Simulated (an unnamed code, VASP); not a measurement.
# Cross-check of SiC (Moissanite) between VASP and the unnamed code

Aim: how closely do two programs agree when they are given the same cell, functional and k mesh? The cell is taken from a series of runs on this material, whose earlier steps may have relaxed, scaled, displaced or heated it; both programs get it as it stands.

Main program and level: unnamed code; plane waves, with VASP 6.6.1 beside it; r2SCAN.

### 1. The starting structure

Symmetry: P6_3mc, No. 186, hexagonal system. The conventional cell has a = 3.076 Å, b = 3.076 Å, c = 5.048 Å, α = 90.00°, β = 90.00°, γ = 120.00°. Nearest to Si lie 4 C at 1.87 to 1.94 Å. Nearest to C lie 4 Si at 1.87 to 1.94 Å. Farther neighbours are not listed.

As a file:

```xyz
4
Lattice="3.0760 0.0000 0.0000 -1.5380 2.6639 0.0000 0.0000 0.0000 5.0480" Properties=species:S:1:pos:R:3 pbc="T T T"
Si    1.5380    0.8880    2.5240
Si    0.0000    1.7759    0.0000
C     1.5380    0.8880    4.4675
C     0.0000    1.7759    1.9435
```

### 2. VASP: single point, r2SCAN

A single point takes one fixed geometry, so differences don't come from the geometry; what else differs is listed under the comparison.

Lines of VASP's logs that name or quote its potential files are left out.

INCAR reads:

```
SYSTEM = SiC
PREC = Accurate
ENCUT = 580
EDIFF = 1E-06
NELM = 120
ISMEAR = 0
SIGMA = 0.01
LREAL = .FALSE.
ALGO = Normal
METAGGA = R2SCAN
LASPH = .TRUE.
NBANDS = 14
LORBIT = 11
LWAVE = .FALSE.
LCHARG = .FALSE.
ISIF = 2
GGA_COMPAT = .FALSE.
EFERMI = MIDGAP
LMIXTAU = .TRUE.
```

POSCAR reads:

```
SiC
1.0
    3.0760000000      0.0000000000      0.0000000000
   -1.5380000000      2.6638941420      0.0000000000
    0.0000000000      0.0000000000      5.0480000000
Si C
2 2
Direct
    0.6666666666      0.3333333332      0.5000000000
    0.3333333332      0.6666666666      0.0000000000
    0.6666666666      0.3333333332      0.8850000000
    0.3333333332      0.6666666666      0.3850000000
```

KPOINTS reads:

```
Automatic mesh
0
Gamma
8 8 5
0 0 0
```

Potentials, in the order of the species: Si and C (PBE family, release 64).

On the command line:

```
$ mpirun -np 1 vasp_std
```

Numbers of over 12 decimals in the logs are rounded to 6 here.

The log of the run:

```text
[banner, memory and clock lines left out]
running    1 mpi-ranks, on    1 nodes
 distrk:  each k-point on    1 cores,    1 groups
 distr:  one band on    1 cores,    1 groups

 POSCAR found type information on POSCAR SiC
 POSCAR found :  2 types and       4 ions
|                                                                             |
|               ----> ADVICE to this user running VASP <----                  |
|                                                                             |
|     You enforced a specific xc type in the INCAR file but a different       |
|     [... a line on the potential file left out ...]
|     I HOPE YOU KNOW WHAT YOU ARE DOING!                                     |
|                                                                             |

 LDA part: xc-table for (None), standard interpolation
 POSCAR, INCAR and KPOINTS ok, starting setup
 FFT: planning ... GRIDC
 FFT: planning ... GRID_SOFT
 FFT: planning ... GRID
 WAVECAR not read
 entering main loop
       N       E                     dE             d eps       ncg     rms          rms(c)
DAV:   1     0.237914518492E+02    0.23791E+02   -0.81543E+03   840   0.117E+03
DAV:   2    -0.415265135076E+02   -0.65318E+02   -0.59763E+02  1202   0.179E+02
DAV:   3    -0.445979802668E+02   -0.30715E+01   -0.30541E+01  1152   0.380E+01
DAV:   4    -0.446274713530E+02   -0.29491E-01   -0.29484E-01   954   0.441E+00
DAV:   5    -0.446278505359E+02   -0.37918E-03   -0.37913E-03  1158   0.472E-01    0.130E+01
DAV:   6    -0.389702287780E+02    0.56576E+01   -0.82728E+00  1056   0.183E+01    0.755E+00
DAV:   7    -0.380005061337E+02    0.96972E+00   -0.78841E-01  1086   0.671E+00    0.285E+00
DAV:   8    -0.383937945918E+02   -0.39329E+00   -0.70371E-01  1014   0.684E+00    0.176E+00
DAV:   9    -0.384126883421E+02   -0.18894E-01   -0.20503E-01   918   0.434E+00    0.438E-01
DAV:  10    -0.385946208446E+02   -0.18193E+00   -0.65287E-02   852   0.260E+00    0.390E-01
DAV:  11    -0.385971014820E+02   -0.24806E-02   -0.34733E-03  1134   0.550E-01    0.155E-01
DAV:  12    -0.386013941038E+02   -0.42926E-02   -0.40403E-03   846   0.684E-01    0.493E-02
DAV:  13    -0.386022353150E+02   -0.84121E-03   -0.42402E-04   900   0.234E-01    0.439E-02
DAV:  14    -0.386019841593E+02    0.25116E-03   -0.67999E-05  1104   0.931E-02    0.312E-02
DAV:  15    -0.386023699806E+02   -0.38582E-03   -0.20869E-04   852   0.152E-01    0.878E-03
DAV:  16    -0.386023893109E+02   -0.19330E-04   -0.59777E-06  1104   0.285E-02    0.540E-03
DAV:  17    -0.386023894916E+02   -0.18065E-06   -0.38554E-07   588   0.679E-03
   1 F= -.38602389E+02 E0= -.38602389E+02  d E =0.000000E+00
```

From OUTCAR (step 2):

```text
ion  position               nearest neighbor table
   1  0.667  0.333  0.500-   4 1.87   4 1.87   4 1.87   3 1.94   2 3.09   2 3.09   2 3.09   2 3.09
                             2 3.09   2 3.09
   2  0.333  0.667  0.000-   3 1.87   3 1.87   3 1.87   4 1.94   1 3.09   1 3.09   1 3.09   1 3.09
                             1 3.09   1 3.09
   3  0.667  0.333  0.885-   2 1.87   2 1.87   2 1.87   1 1.94
   4  0.333  0.667  0.385-   1 1.87   1 1.87   1 1.87   2 1.94

  LATTYP: Found a hexagonal cell.
 ALAT       =     3.0760000000
 C/A-ratio  =     1.6410923277

 Subroutine GETGRP returns: Found 12 space group operations
 (whereof  6 operations were pure point group operations)

The static configuration has the point symmetry C_3v.
 The point group associated with its full space group is C_6v.

 Found     30 irreducible k-points:

   k-points           NKPTS =     30   k-points in BZ     NKDIM =     30   number of bands    NBANDS=     14

   dimension x,y,z NGX =    24 NGY =   24 NGZ =   40
   dimension x,y,z NGXF=    48 NGYF=   48 NGZF=   80

   ENCUT  =  580.0 eV  42.63 Ry    6.53 a.u.   6.04  6.04  9.91*2*pi/ulx,y,z

   NELECT =      16.0000    total number of electrons

 k-points in reciprocal lattice and weights: Automatic mesh
   0.00000000  0.00000000  0.00000000       0.003
   0.12500000  0.00000000  0.00000000       0.019
   0.25000000  0.00000000  0.00000000       0.019
   0.37500000  0.00000000  0.00000000       0.019
   0.50000000  0.00000000  0.00000000       0.009
   0.12500000  0.12500000  0.00000000       0.019
   0.25000000  0.12500000  0.00000000       0.038
   0.37500000  0.12500000  0.00000000       0.038
   0.25000000  0.25000000  0.00000000       0.019
[...]
0.25000000  0.25000000  0.40000000       0.038
   0.37500000  0.25000000  0.40000000       0.038

 average (electrostatic) potential at core
       1 -83.3343       2 -83.3343       3 -46.6569       4 -46.6569

 E-fermi :   9.7850

 k-point     1 :       0.0000    0.0000    0.0000
  band No.  band energies     occupation
    ...
      4       6.6583      2.00000
      5       6.6583      2.00000
      6       8.0078      2.00000
      7       8.0078      2.00000
      8       8.3047      2.00000
      9      13.4857      0.00000
     10      14.8726      0.00000
     11      15.3183      0.00000
     12      15.3183      0.00000
     13      16.4318      0.00000
    ...

 k-point     2 :       0.1250    0.0000    0.0000
  band No.  band energies     occupation
    ...
      4       5.2600      2.00000
      5       6.2157      2.00000
      6       7.0135      2.00000
      7       7.8334      2.00000
      8       8.0976      2.00000
      9      13.8729      0.00000
     10      15.0941      0.00000
     11      15.5179      0.00000
     12      15.9216      0.00000
     13      16.3966      0.00000
    ...

 k-point     3 :       0.2500    0.0000    0.0000
  band No.  band energies     occupation
    ...
      4       2.7797      2.00000
      5       4.9272      2.00000
      6       5.4165      2.00000
      7       7.3455      2.00000
      8       7.3584      2.00000
      9      12.6717      0.00000
     10      14.5445      0.00000
     11      15.8654      0.00000
     12      16.5658      0.00000
     13      16.9346      0.00000
    ...

  Total        0.3184354      0.3184354     -0.7381257      0.0000000      0.0000000      0.0000000
  in kB       12.3341497     12.3341497    -28.5902718      0.0000000      0.0000000      0.0000000
  external PRESSURE =      -1.3073241 kB  Pullay stress =       0.0000000 kB

  energy-cutoff  :      580.00
  volume of cell :       41.36
      direct lattice vectors                 reciprocal lattice vectors
     3.076000000  0.000000000  0.000000000     0.325097529  0.187695146  0.000000000
    -1.538000000  2.663894142  0.000000000     0.000000000  0.375390292  0.000000000
     0.000000000  0.000000000  5.048000000     0.000000000  0.000000000  0.198098257

 POSITION                                       TOTAL-FORCE (eV/Angst)
 -----------------------------------------------------------------------------------
      1.53800      0.88796      2.52400        -0.000000      0.000000      0.770448
     -0.00000      1.77593      0.00000         0.000000     -0.000000      0.770448
      1.53800      0.88796      4.46748        -0.000000     -0.000000     -0.770448
     -0.00000      1.77593      1.94348         0.000000      0.000000     -0.770448
 -----------------------------------------------------------------------------------
    total drift:                                0.000000      0.000000      0.000506

  FREE ENERGIE OF THE ION-ELECTRON SYSTEM (eV)
  ---------------------------------------------------
  free  energy   TOTEN  =       -38.6023894916 eV

  energy  without entropy=      -38.6023894916  energy(sigma->0) =      -38.60238949

 total charge
# of ion       s       p       d       tot
------------------------------------------
    1        0.703   0.975   0.000   1.678
    2        0.703   0.975   0.000   1.678
    3        0.850   1.719   0.000   2.569
    4        0.850   1.719   0.000   2.569
--------------------------------------------------
tot          3.105   5.389   0.000   8.494

[... 3 further parts left out ...]
```

The run ends at a pressure of -0.13 GPa, with forces up to 0.77 eV/Å.

### 3. The unnamed code: single point, r2SCAN

The unnamed code runs on its default PAW (the set named soft_2) files.

The same cell, functional and mesh now go to the unnamed code, which takes its cutoff from its data sets.

input.yaml reads:

```yaml
crystal:
  lattice:
    - [3.076, 0.0, 0.0]
    - [-1.538, 2.663894142, 0.0]
    - [0.0, 0.0, 5.048]
  atoms:
    - { symbol: Si, position: [0.6666666667, 0.3333333333, 0.5] }
    - { symbol: Si, position: [0.3333333333, 0.6666666667, 0.0] }
    - { symbol: C, position: [0.6666666667, 0.3333333333, 0.885] }
    - { symbol: C, position: [0.3333333333, 0.6666666667, 0.385] }
kpoints:
  mp_grid: { grid: [8, 8, 5] }
scf:
  occupations: { method: fixed }
hamiltonian:
  xc: r2scan
  pseudopotentials: { kind: paw }
output:
  optics:
    e_range: [0, 20]
    de: 0.05
    sigma: 0.15
    nscf_kmesh: { grid: [12, 12, 5] }
    bands: { spectra_wanted_up_to: 20 }
```

On the command line:

```
$ dft run input.yaml --threads 4 --pin off --max-ram 8192MiB --backend cpu --events-out ev --progress --plain --runs-dir out
```

The log of the run:

```text
Engine: dft, aarch64-unknown-linux-gnu
Pseudopotentials: kind: paw
Pseudopotential: Si, paw, valence charge 4, recommended cutoff 500 eV (meta_gga), Si.paw
Pseudopotential: C, paw, valence charge 4, recommended cutoff 500 eV (meta_gga), C.paw
Functional definition: r2SCAN
  parameter k0 = 0.174
  parameter k1 = 0.065
  parameter a1 = 4.9479
  exchange = r2scan_x(k0 = k0, k1 = k1, a1 = a1)
  correlation = r2scan_c
Crystal: 4 atoms, lattice volume = 41.364 Å³
Basis set: ecut = 500 eV, 1099 PW (Γ), exchange–correlation on 96×96×160 points (64 copies of the dense FFT grid, shifted against one another)
Bands: 12, of which v1, the nominal top of the filled ones, is band 8 counted from 1 (7 counted from 0)
Symmetry: 12 space group operations
Space group: P63mc (ITA 186), of the structure as read, at distance tolerance 3.5e-5 Å
k-points: 30 of 320 (time reversal used)
Non-local potential: Si, projectors of the file, l = 0: 2, l = 1: 2, l = 2: 2
Non-local potential: C, projectors of the file, l = 0: 2, l = 1: 2, l = 2: 1
PAW form: soft (Blöchl's): semilocal exchange-correlation on the pseudo side does not see the compensation charge
PAW frozen core: Si, regenerated for the run's functional (the file was generated under x = pbe(κ = 0.804, μ = 0.219515), c = pbe(β = 0.066725))
PAW frozen core: C, regenerated for the run's functional (the file was generated under x = pbe(κ = 0.804, μ = 0.219515), c = pbe(β = 0.066725))
PAW one-centre angular grid: Si, 302 points (default); XC on 160 Gauss nodes
PAW one-centre angular grid: C, 302 points (default); XC on 239 of its mesh's 2573 points in the sphere
Initial density: superposition of atomic densities (neutral atoms: chi_scale 0, normalization atom), corrected by the library's trained network
Initial wavefunctions: pseudopotential atomic-orbital guess
Functional: x = r2scan, c = r2scan; τ floored in thin density (d = 2e-4 eV/Å³)
SCF iter   1: F=—  HF=-1782.524402 eV  |F-HF|=—  |Δ(HF+E_count)|=         —  Δρ=5.86e-3  dr2=9.28e-3  dr2_τ=3.92e-1  ethr=1.77e-3  ⟨swp⟩=4.2  Hψ=2091  notcnv=0  defer=57
preconditioner: auto → none  [insulator: Δε(μ)=2.923 eV  Ē_g=12.758 eV  n_scr=2 (ndim 8)  ℏωp=23.1 eV  f_vac=0.000  ε∞_Penn≈4.3]
SCF iter   2: F=—  HF=-1782.613821 eV  |F-HF|=—  |Δ(HF+E_count)|=   8.94e-2  Δρ=4.02e-3  dr2=3.60e-3  dr2_τ=6.63e-5  ethr=5.80e-5  ⟨swp⟩=3.0  Hψ=955  notcnv=0  defer=59
SCF iter   3: F=—  HF=-1782.613721 eV  |F-HF|=—  |Δ(HF+E_count)|=   9.99e-5  Δρ=1.20e-3  dr2=5.14e-4  dr2_τ=1.02e-5  ethr=2.25e-5  ⟨swp⟩=2.1  Hψ=642  notcnv=0  defer=59
SCF iter   4: F=—  HF=-1782.613773 eV  |F-HF|=—  |Δ(HF+E_count)|=   5.14e-5  Δρ=1.62e-4  dr2=7.66e-6  dr2_τ=2.16e-6  ethr=3.21e-6  ⟨swp⟩=2.1  Hψ=643  notcnv=0  defer=59
SCF iter   5: F=—  HF=-1782.613779 eV  |F-HF|=—  |Δ(HF+E_count)|=   6.23e-6  Δρ=5.74e-5  dr2=8.91e-7  dr2_τ=3.80e-8  ethr=4.79e-8  ⟨swp⟩=2.0  Hψ=587  notcnv=0
SCF iter   6: F=—  HF=-1782.613777 eV  |F-HF|=—  |Δ(HF+E_count)|=   1.98e-6  Δρ=1.85e-5  dr2=9.46e-8  dr2_τ=1.10e-9  ethr=5.57e-9  ⟨swp⟩=2.0  Hψ=600  notcnv=0
SCF iter   7: F=—  HF=-1782.613777 eV  |F-HF|=—  |Δ(HF+E_count)|=   2.12e-8  Δρ=4.62e-6  dr2=6.60e-9  dr2_τ=6.28e-11  ethr=5.92e-10  ⟨swp⟩=2.0  Hψ=599  notcnv=0
SCF iter   8: F=—  HF=-1782.613777 eV  |F-HF|=—  |Δ(HF+E_count)|=   1.10e-9  Δρ=4.82e-7  dr2=8.26e-11  dr2_τ=7.51e-13  ethr=4.12e-11  ⟨swp⟩=2.8  Hψ=592  notcnv=0
SCF iter   9: F=-1782.613777 eV  HF=-1782.613777 eV  |F-HF|=9.09e-13  |Δ(HF+E_count)|=  9.55e-12  Δρ=1.91e-8  dr2=1.41e-13  dr2_τ=2.38e-15  ethr=1.00e-12  ⟨swp⟩=4.2  Hψ=1461  notcnv=0
SCF 1 converged in 9 iterations: F = -1782.613777 eV  dr2 = 1.41e-13
  greatest PAW one-centre occupation: 0.659 electrons in one spin orbital (limit 2), on the C atom at site 3 (counted from 0), in its partial waves of l = 0
NSCF: frozen V_eff on 57 k-points
NSCF: frozen V_eff on 1 k-points
[...]
output.optics: what the bands over the 31 summed would add to eps1, eps2 and the energy-loss function is held between a lower and an upper bound (7 Lanczos steps). eps1, eps2 and their loss function (loss_summed_bands) are given on every row as the summed bands alone make them. Along an axis, on a row where the two bounds hold the loss function to about 1 % of the greater of itself and 0.5 % of |1/eps|, its cell (loss_completed) is given, with the completed eps1 and eps2 that it is formed of (a cell that is left empty reads nan in the table and null in the record). The two bounds hold it so along every axis on all 401 rows up to 20.000 eV. [rest of the remark cut]
SCF converged after 9 iterations
Free energy (F): -1782.613777 eV
Harris-Foulkes:  -1782.613777 eV  (|F-HF|=9.09e-13)
Internal energy: -1782.613777 eV  (E = F + TS)
E sigma→0 (E₀):  -1782.613777 eV
Fermi energy:    9.685155 eV
--- Per-component energies (eV) ---
  E_band       = 51.051289
  E_kinetic    = 272.305560
  E_local      = -209.527346  (includes V_loc(G=0)·N_el)
  E_nonlocal   = 100.696717
  E_hartree    = 66.057186
  E_xc         = -202.798587
  E_vxc        = -237.403429  (∫ρ·V_xc dr)
  E_paw        = -1240.574025  (= ΣΔE_a)
  E_vpaw       = -18.280586  (= ΣTr[D̂ρ^β])
  E_aug_tail   = 0.000017  (compensation charges beyond the density's cutoff)
  E_vtau       = 11.145980  (kinetic-family band-sum trace: ∫τ·v_τ [+ j·A + Jᵃ·Aᵃ] dr)
  E_ewald      = -568.570884
  E_core_change = -0.202413  (= ΣΔE_core)
  E_smearing   = -0.000000  (= −TS)
  E_closure    = -0.000000  (closes the sum)
  Σ components = -1782.613777   (vs F -1782.613777, Δ=0.00e0)
--- Band table (eV; the first three rows and the last of 30) ---
  k-point 0: bands = [... 4 lower, 8.0407, 9.3877, 9.3877, 9.6852, 14.8510, 16.2294, 16.6955, 16.6955]
  k-point 1: bands = [... 4 lower, 8.1525, 8.5665, 9.2395, 9.2395, 15.0372, 16.7626, 16.7626, 17.0888]
  k-point 2: bands = [... 4 lower, 8.4599, 8.4599, 8.8734, 8.8734, 15.5798, 16.4137, 17.0840, 17.0840]
  k-point 29: bands = [... 4 lower, 3.6728, 4.4650, 7.3495, 7.7960, 14.4992, 15.3493, 15.8800, 17.0389]
```

Run time: 20 s. Hardware: 4 threads of Arm Neoverse V2, shared host; peak memory 0.85 GiB.

### 4. Comparison

Known differences besides the potentials themselves: VASP keeps PBE cores, the unnamed code makes them for the functional; fixed occupations in the unnamed code, narrow Gaussian smearing in VASP; the cutoff is 500 eV in the unnamed code and 580 eV in VASP. Total energies have different zeros and are not compared.

Compared:

```
              quantity  unnamed  VASP  difference
gap on the k mesh (eV)   2.952  2.961      -0.008
```

A gap on the mesh is an upper bound, since the band edges may lie between its points.

### 5. What came out

```yaml
difference_in_gap_on_the_k_mesh_single_point_r2scan: -0.0084 eV
```

**Reading.** The difference in gap on the k mesh is -0.0084 eV (single point, r2SCAN), within the 0.08 eV picked in this series as the mark of a large difference. How closely two codes agree says nothing of how well the functional describes the real material.

[Lines on the potential files, build, host, timing and source positions are cut from VASP's logs without a mark.]

[Logs are printed without paths, hosts, clocks, repeated set-up lines and the standing remarks that a program may print on its own settings, such as how far it seeks lower states.]

[Hosts, paths, dates, database ids (printed as entryN), source tags and the programs' standing remarks are cut or masked in the printed files.]

[VASP runs that did not converge can be left out without a line of their own.]
